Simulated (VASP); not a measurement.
# LuAs (Fm-3m) in VASP: further runs, part 2 of 3

VASP 6.6.1. Earlier steps stand in the parts before.

## 3. Electric field gradients, r2SCAN (13.72 Å³/atom)

This run uses another cell than the first one, of 13.72 Å³/atom.

Contents of POSCAR:

```
LuAs
1.0
    0.0000000000      2.3938227864      2.3938227864
    2.3938227864      0.0000000000      2.3938227864
    2.3938227864      2.3938227864      0.0000000000
Lu As
1 1
Direct
    0.5000000000      0.5000000000      0.5000000000
    0.0000000000      0.0000000000      0.0000000000
```

Contents of INCAR.step1:

```
SYSTEM = LuAs
PREC = Accurate
ENCUT = 520
ISMEAR = -1
SIGMA = 0.05
LREAL = .FALSE.
LASPH = .TRUE.
NELM = 60
NBANDS = 22
GGA = PE
ALGO = Normal
EDIFF = 1E-4
LWAVE = .TRUE.
LCHARG = .FALSE.
```

Contents of INCAR.step2:

```
SYSTEM = LuAs
PREC = Accurate
ENCUT = 520
EDIFF = 1E-8
ISMEAR = -1
SIGMA = 0.05
LREAL = .FALSE.
LASPH = .TRUE.
NELM = 60
ALGO = Normal
ISIF = 2
LWAVE = .FALSE.
LCHARG = .FALSE.
METAGGA = R2SCAN
LMIXTAU = .TRUE.
LEFG = .TRUE.
NBANDS = 22
ISTART = 1
```

Contents of KPOINTS:

```
regular mesh
0
G
  11 11 11
  0 0 0
```

Potentials or basis: VASP PAW PBE potentials, release 64 (Lu, As).

Launch:

```
$ cat potpaw_PBE.64/Lu/POTCAR potpaw_PBE.64/As/POTCAR > POTCAR
$ cp INCAR.step1 INCAR
$ mpirun -np 1 vasp_std > vasp.out
$ cp INCAR.step2 INCAR
$ mpirun -np 1 vasp_std > vasp.out
```

OUTCAR:

```text
SYSTEM = LuAs
   PREC = Accurate
   ENCUT = 520
   EDIFF = 1E-8
   ISMEAR = -1
   LREAL = .FALSE.
   LASPH = .TRUE.
   NELM = 60
   ISIF = 2
   METAGGA = R2SCAN
   ISTART = 1

 ion  position               nearest neighbor table
   1  0.500  0.500  0.500-   2 2.39   2 2.39   2 2.39   2 2.39   2 2.39   2 2.39
   2  0.000  0.000  0.000-   1 2.39   1 2.39   1 2.39   1 2.39   1 2.39   1 2.39

  LATTYP: Found a face centered cubic cell.
 ALAT       =     4.7876455728

  Lattice vectors:

 A1 = (   0.0000000000,   2.3938227864,   2.3938227864)
 A2 = (   2.3938227864,   0.0000000000,   2.3938227864)
 A3 = (   2.3938227864,   2.3938227864,   0.0000000000)

Analysis of symmetry for initial positions (statically):
=====================================================================
 Subroutine PRICEL returns:
 Original cell was already a primitive cell.

 Routine SETGRP: Setting up the symmetry group for a
 face centered cubic supercell.

 Subroutine GETGRP returns: Found 48 space group operations
 (whereof 48 operations were pure point group operations)
 out of a pool of 48 trial point group operations.

The static configuration has the point symmetry O_h .

Analysis of symmetry for dynamics (positions and initial velocities):
=====================================================================
 Subroutine PRICEL returns:
 Original cell was already a primitive cell.

 Routine SETGRP: Setting up the symmetry group for a
 face centered cubic supercell.

 Subroutine GETGRP returns: Found 48 space group operations
 (whereof 48 operations were pure point group operations)
 out of a pool of 48 trial point group operations.

[... 155 lines left out ...]
 k-point     1 :       0.0000    0.0000    0.0000
  band No.  band energies     occupation
      1     -49.1722      2.00000
      2     -19.2308      2.00000
      3     -19.2308      2.00000
      4     -19.2307      2.00000
      5      -7.3124      2.00000
      6       2.8821      2.00000
[... 589 lines left out ...]
     21      19.2685      0.00000
     22      21.5412      0.00000

 [... further k-points ...]

------------------------ aborting loop because EDIFF is reached ----------------------------------------

  FORCE on cell =-STRESS in cart. coord.  units (eV):
  Direction    XX          YY          ZZ          XY          YZ          ZX
  --------------------------------------------------------------------------------------
  -------------------------------------------------------------------------------------
  Total       19.9183930     19.9183930     19.9183930      0.0000000      0.0000000      0.0000000
  in kB     1163.2120557   1163.2120557   1163.2120557      0.0000000      0.0000000      0.0000000
  external PRESSURE =    1163.2120557 kB  Pullay stress =       0.0000000 kB

 VOLUME and BASIS-vectors are now :
 -----------------------------------------------------------------------------
  energy-cutoff  :      520.00
  volume of cell :       27.44
      direct lattice vectors                 reciprocal lattice vectors
     0.000000000  2.393822786  2.393822786    -0.208870933  0.208870933  0.208870933
     2.393822786  0.000000000  2.393822786     0.208870933 -0.208870933  0.208870933
     2.393822786  2.393822786  0.000000000     0.208870933  0.208870933 -0.208870933

 POSITION                                       TOTAL-FORCE (eV/Angst)
 -----------------------------------------------------------------------------------
      2.39382      2.39382      2.39382        -0.000000      0.000000      0.000000
      0.00000      0.00000      0.00000         0.000000     -0.000000     -0.000000
 -----------------------------------------------------------------------------------
    total drift:                                0.000000      0.000000      0.000000

  FREE ENERGIE OF THE ION-ELECTRON SYSTEM (eV)
  ---------------------------------------------------
  free  energy   TOTEN  =       -51.6907370683 eV

  energy  without entropy=      -51.6877550588  energy(sigma->0) =      -51.68924606

 Electric field gradients (V/A^2)
---------------------------------------------------------------------
 ion       V_xx      V_yy      V_zz      V_xy      V_xz      V_yz
---------------------------------------------------------------------
   1       0.000    -0.000    -0.000    -0.001    -0.001    -0.001
   2      -0.000     0.000    -0.000     0.000     0.000     0.000
---------------------------------------------------------------------

 Electric field gradients after diagonalization (V/A^2)
 (convention: |V_zz| > |V_xx| > |V_yy|)
----------------------------------------------------------------------
 ion       V_xx      V_yy      V_zz     asymmetry (V_yy - V_xx)/ V_zz
----------------------------------------------------------------------
   1       0.001     0.001    -0.002       0.000
   2      -0.000    -0.000     0.000       0.000
----------------------------------------------------------------------

           NMR quadrupolar parameters

 Cq : quadrupolar parameter    Cq=e*Q*V_zz/h
 eta: asymmetry parameters     (V_yy - V_xx)/ V_zz
 Q  : nuclear electric quadrupole moment in mb (millibarn)
----------------------------------------------------------------------
 ion       Cq(MHz)       eta       Q (mb)
----------------------------------------------------------------------
   1      -0.000       0.000       1.000
   2       0.000       0.000       1.000
----------------------------------------------------------------------
```

OSZICAR.step1:

```text
N       E                     dE             d eps       ncg     rms          rms(c)
DAV:   1     0.129144334558E+03    0.12914E+03   -0.11893E+04  3246   0.438E+03
DAV:   2     0.346788879697E+01   -0.12568E+03   -0.11956E+03  2764   0.474E+02
DAV:   3    -0.765753669786E+01   -0.11125E+02   -0.10956E+02  3218   0.862E+01
DAV:   4    -0.807200348368E+01   -0.41447E+00   -0.41251E+00  3292   0.143E+01
DAV:   5    -0.808302257740E+01   -0.11019E-01   -0.11017E-01  3192   0.207E+00    0.796E+00
DAV:   6    -0.768824495251E+01    0.39478E+00   -0.27249E+00  3862   0.648E+01    0.463E+00
DAV:   7    -0.763241410051E+01    0.55831E-01   -0.28359E-01  3426   0.175E+01    0.232E+00
DAV:   8    -0.763151625722E+01    0.89784E-03   -0.71180E-02  3792   0.198E+00    0.332E-01
DAV:   9    -0.763203341273E+01   -0.51716E-03   -0.50295E-03  4106   0.223E+00    0.231E-01
DAV:  10    -0.763200933953E+01    0.24073E-04   -0.19507E-03  3738   0.153E+00    0.463E-02
DAV:  11    -0.763198776958E+01    0.21570E-04   -0.11272E-04  2124   0.168E-01
   1 F= -.76319878E+01 E0= -.76301892E+01  d E =-.359708E-02
```

It took 11 min on 1 thread of Intel Xeon 8259CL, shared host; peak memory 0.21 GiB.

Results:

```yaml
Free_energy: -51.6907 eV
Pressure: 116.3 GPa
Band_gap_on_the_k_mesh: zero (bands 15 and 16 overlap by 1.33 eV)
Largest_electric_field_gradient_by_atom: under 0.05 V/Å² on every atom
```

Levels at points of the mesh, in eV from the Fermi level:
| k point | band 12 | band 13 | band 14 | band 15 | band 16 | band 17 | band 18 | band 19 |
| --- | --- | --- | --- | --- | --- | --- | --- | --- |
| (0.00, 0.00, 0.00) | -4.36 | 0.87 | 0.87 | 0.87 | 2.01 | 2.01 | 2.01 | 2.64 |

Caveat: the cell stands under pressure; the PAW data sets were made with another functional, which shifts forces and pressure a little; spin-orbit coupling is left out, which moves the levels of the heavy elements.

## 4. Electric field gradients, r2SCAN (16.00 Å³/atom)

This run uses another cell than the first one, of 16.00 Å³/atom.

Contents of POSCAR:

```
LuAs
1.0
    0.0000000000      2.5200409220      2.5200409220
    2.5200409220      0.0000000000      2.5200409220
    2.5200409220      2.5200409220      0.0000000000
Lu As
1 1
Direct
    0.5000000000      0.5000000000      0.5000000000
    0.0000000000      0.0000000000      0.0000000000
```

Contents of INCAR.step1:

```
SYSTEM = LuAs
PREC     = Accurate       ! precision mode
ENCUT    = 520            ! plane-wave cutoff, eV
ISMEAR   = -1             ! smearing method
SIGMA    = 0.05           ! smearing width, eV
LREAL    = .FALSE.        ! projectors in reciprocal space
LASPH    = .TRUE.         ! aspherical terms in the spheres
NELM     = 100            ! most SCF steps
NBANDS   = 22             ! bands
GGA      = PE             ! functional
ALGO     = Normal         ! electronic algorithm
EDIFF    = 1E-4           ! SCF threshold, eV
LWAVE    = .TRUE.         ! write WAVECAR
LCHARG   = .FALSE.        ! write CHGCAR
```

Contents of INCAR.step2:

```
SYSTEM = LuAs
PREC     = Accurate       ! precision mode
ENCUT    = 520            ! plane-wave cutoff, eV
EDIFF    = 1E-8           ! SCF threshold, eV
ISMEAR   = -1             ! smearing method
SIGMA    = 0.05           ! smearing width, eV
LREAL    = .FALSE.        ! projectors in reciprocal space
LASPH    = .TRUE.         ! aspherical terms in the spheres
NELM     = 100            ! most SCF steps
ALGO     = Normal         ! electronic algorithm
ISIF     = 2              ! what is computed and relaxed
LWAVE    = .FALSE.        ! write WAVECAR
LCHARG   = .FALSE.        ! write CHGCAR
METAGGA  = R2SCAN         ! meta-GGA
LMIXTAU  = .TRUE.       
LEFG     = .TRUE.       
NBANDS   = 22             ! bands
ISTART   = 1
```

Contents of KPOINTS:

```
Automatic mesh
0
G
  11 11 11
  0 0 0
```

Potentials or basis: VASP PAW PBE potentials, release 64 (Lu, As).

Launch:

```
$ cat potpaw_PBE.64/Lu/POTCAR potpaw_PBE.64/As/POTCAR > POTCAR
$ cp INCAR.step1 INCAR
$ mpirun -np 1 vasp_std > vasp.out
$ cp INCAR.step2 INCAR
$ mpirun -np 1 vasp_std > vasp.out
```

OUTCAR:

```text
SYSTEM = LuAs
   PREC = Accurate
   ENCUT = 520
   EDIFF = 1E-8
   ISMEAR = -1
   LREAL = .FALSE.
   LASPH = .TRUE.
   NELM = 100
   ISIF = 2
   METAGGA = R2SCAN
   ISTART = 1

 ion  position               nearest neighbor table
   1  0.500  0.500  0.500-   2 2.52   2 2.52   2 2.52   2 2.52   2 2.52   2 2.52
   2  0.000  0.000  0.000-   1 2.52   1 2.52   1 2.52   1 2.52   1 2.52   1 2.52

  LATTYP: Found a face centered cubic cell.
 ALAT       =     5.0400818440

  Lattice vectors:

 A1 = (   0.0000000000,   2.5200409220,   2.5200409220)
 A2 = (   2.5200409220,   0.0000000000,   2.5200409220)
 A3 = (   2.5200409220,   2.5200409220,   0.0000000000)

Analysis of symmetry for initial positions (statically):
=====================================================================
 Subroutine PRICEL returns:
 Original cell was already a primitive cell.

 Routine SETGRP: Setting up the symmetry group for a
 face centered cubic supercell.

 Subroutine GETGRP returns: Found 48 space group operations
 (whereof 48 operations were pure point group operations)
 out of a pool of 48 trial point group operations.

The static configuration has the point symmetry O_h .

Analysis of symmetry for dynamics (positions and initial velocities):
=====================================================================
 Subroutine PRICEL returns:
 Original cell was already a primitive cell.

 Routine SETGRP: Setting up the symmetry group for a
 face centered cubic supercell.

 Subroutine GETGRP returns: Found 48 space group operations
 (whereof 48 operations were pure point group operations)
 out of a pool of 48 trial point group operations.

[... 154 lines left out ...]
 k-point     1 :       0.0000    0.0000    0.0000
  band No.  band energies     occupation
      1     -50.6653      2.00000
      2     -20.7230      2.00000
      3     -20.7230      2.00000
      4     -20.7229      2.00000
      5      -7.7667      2.00000
      6       1.6384      2.00000
[... 589 lines left out ...]
     21      16.4105      0.00000
     22      19.0474      0.00000

 [... further k-points ...]

------------------------ aborting loop because EDIFF is reached ----------------------------------------

  FORCE on cell =-STRESS in cart. coord.  units (eV):
  Direction    XX          YY          ZZ          XY          YZ          ZX
  --------------------------------------------------------------------------------------
  -------------------------------------------------------------------------------------
  Total       12.2810394     12.2810394     12.2810394      0.0000000     -0.0000000     -0.0000000
  in kB      614.7420664    614.7420664    614.7420664      0.0000000     -0.0000000     -0.0000000
  external PRESSURE =     614.7420664 kB  Pullay stress =       0.0000000 kB

 VOLUME and BASIS-vectors are now :
 -----------------------------------------------------------------------------
  energy-cutoff  :      520.00
  volume of cell :       32.01
      direct lattice vectors                 reciprocal lattice vectors
     0.000000000  2.520040922  2.520040922    -0.198409476  0.198409476  0.198409476
     2.520040922  0.000000000  2.520040922     0.198409476 -0.198409476  0.198409476
     2.520040922  2.520040922  0.000000000     0.198409476  0.198409476 -0.198409476

 POSITION                                       TOTAL-FORCE (eV/Angst)
 -----------------------------------------------------------------------------------
      2.52004      2.52004      2.52004        -0.000000     -0.000000     -0.000000
      0.00000      0.00000      0.00000         0.000000      0.000000      0.000000
 -----------------------------------------------------------------------------------
    total drift:                                0.000000      0.000000      0.000000

  FREE ENERGIE OF THE ION-ELECTRON SYSTEM (eV)
  ---------------------------------------------------
  free  energy   TOTEN  =       -54.1474134668 eV

  energy  without entropy=      -54.1452427962  energy(sigma->0) =      -54.14632813

 Electric field gradients (V/A^2)
---------------------------------------------------------------------
 ion       V_xx      V_yy      V_zz      V_xy      V_xz      V_yz
---------------------------------------------------------------------
   1      -0.000     0.000    -0.000     0.001     0.001     0.001
   2       0.000     0.000    -0.000    -0.000    -0.000    -0.000
---------------------------------------------------------------------

 Electric field gradients after diagonalization (V/A^2)
 (convention: |V_zz| > |V_xx| > |V_yy|)
----------------------------------------------------------------------
 ion       V_xx      V_yy      V_zz     asymmetry (V_yy - V_xx)/ V_zz
----------------------------------------------------------------------
   1      -0.001    -0.001     0.002       0.000
   2       0.000     0.000    -0.000       0.000
----------------------------------------------------------------------

           NMR quadrupolar parameters

 Cq : quadrupolar parameter    Cq=e*Q*V_zz/h
 eta: asymmetry parameters     (V_yy - V_xx)/ V_zz
 Q  : nuclear electric quadrupole moment in mb (millibarn)
----------------------------------------------------------------------
 ion       Cq(MHz)       eta       Q (mb)
----------------------------------------------------------------------
   1       0.000       0.000       1.000
   2      -0.000       0.000       1.000
----------------------------------------------------------------------
```

Run time: 12 min. Hardware: 1 thread of Intel Xeon 8259CL, shared host; peak memory 0.21 GiB.

What came out:

* Free energy: -54.1474 eV
* Pressure: 61.5 GPa
* Band gap on the k mesh: zero (bands 15 and 16 overlap by 1.92 eV)
* Largest electric field gradient by atom: under 0.05 V/Å² on every atom

Levels at points of the mesh, in eV from the Fermi level:
```
           k point  band 11  band 12  band 13  band 14  band 15  band 16  band 17  band 18  band 19  band 20
(0.00, 0.00, 0.00)    -4.23    -4.23     1.40     1.40     1.40     1.53     1.53     1.53     2.83     2.83
```

Caveat: the cell stands under pressure; the PAW data sets were made with another functional, which shifts forces and pressure a little; spin-orbit coupling is left out, which moves the levels of the heavy elements.

(Part 2 of 3 ends here.)
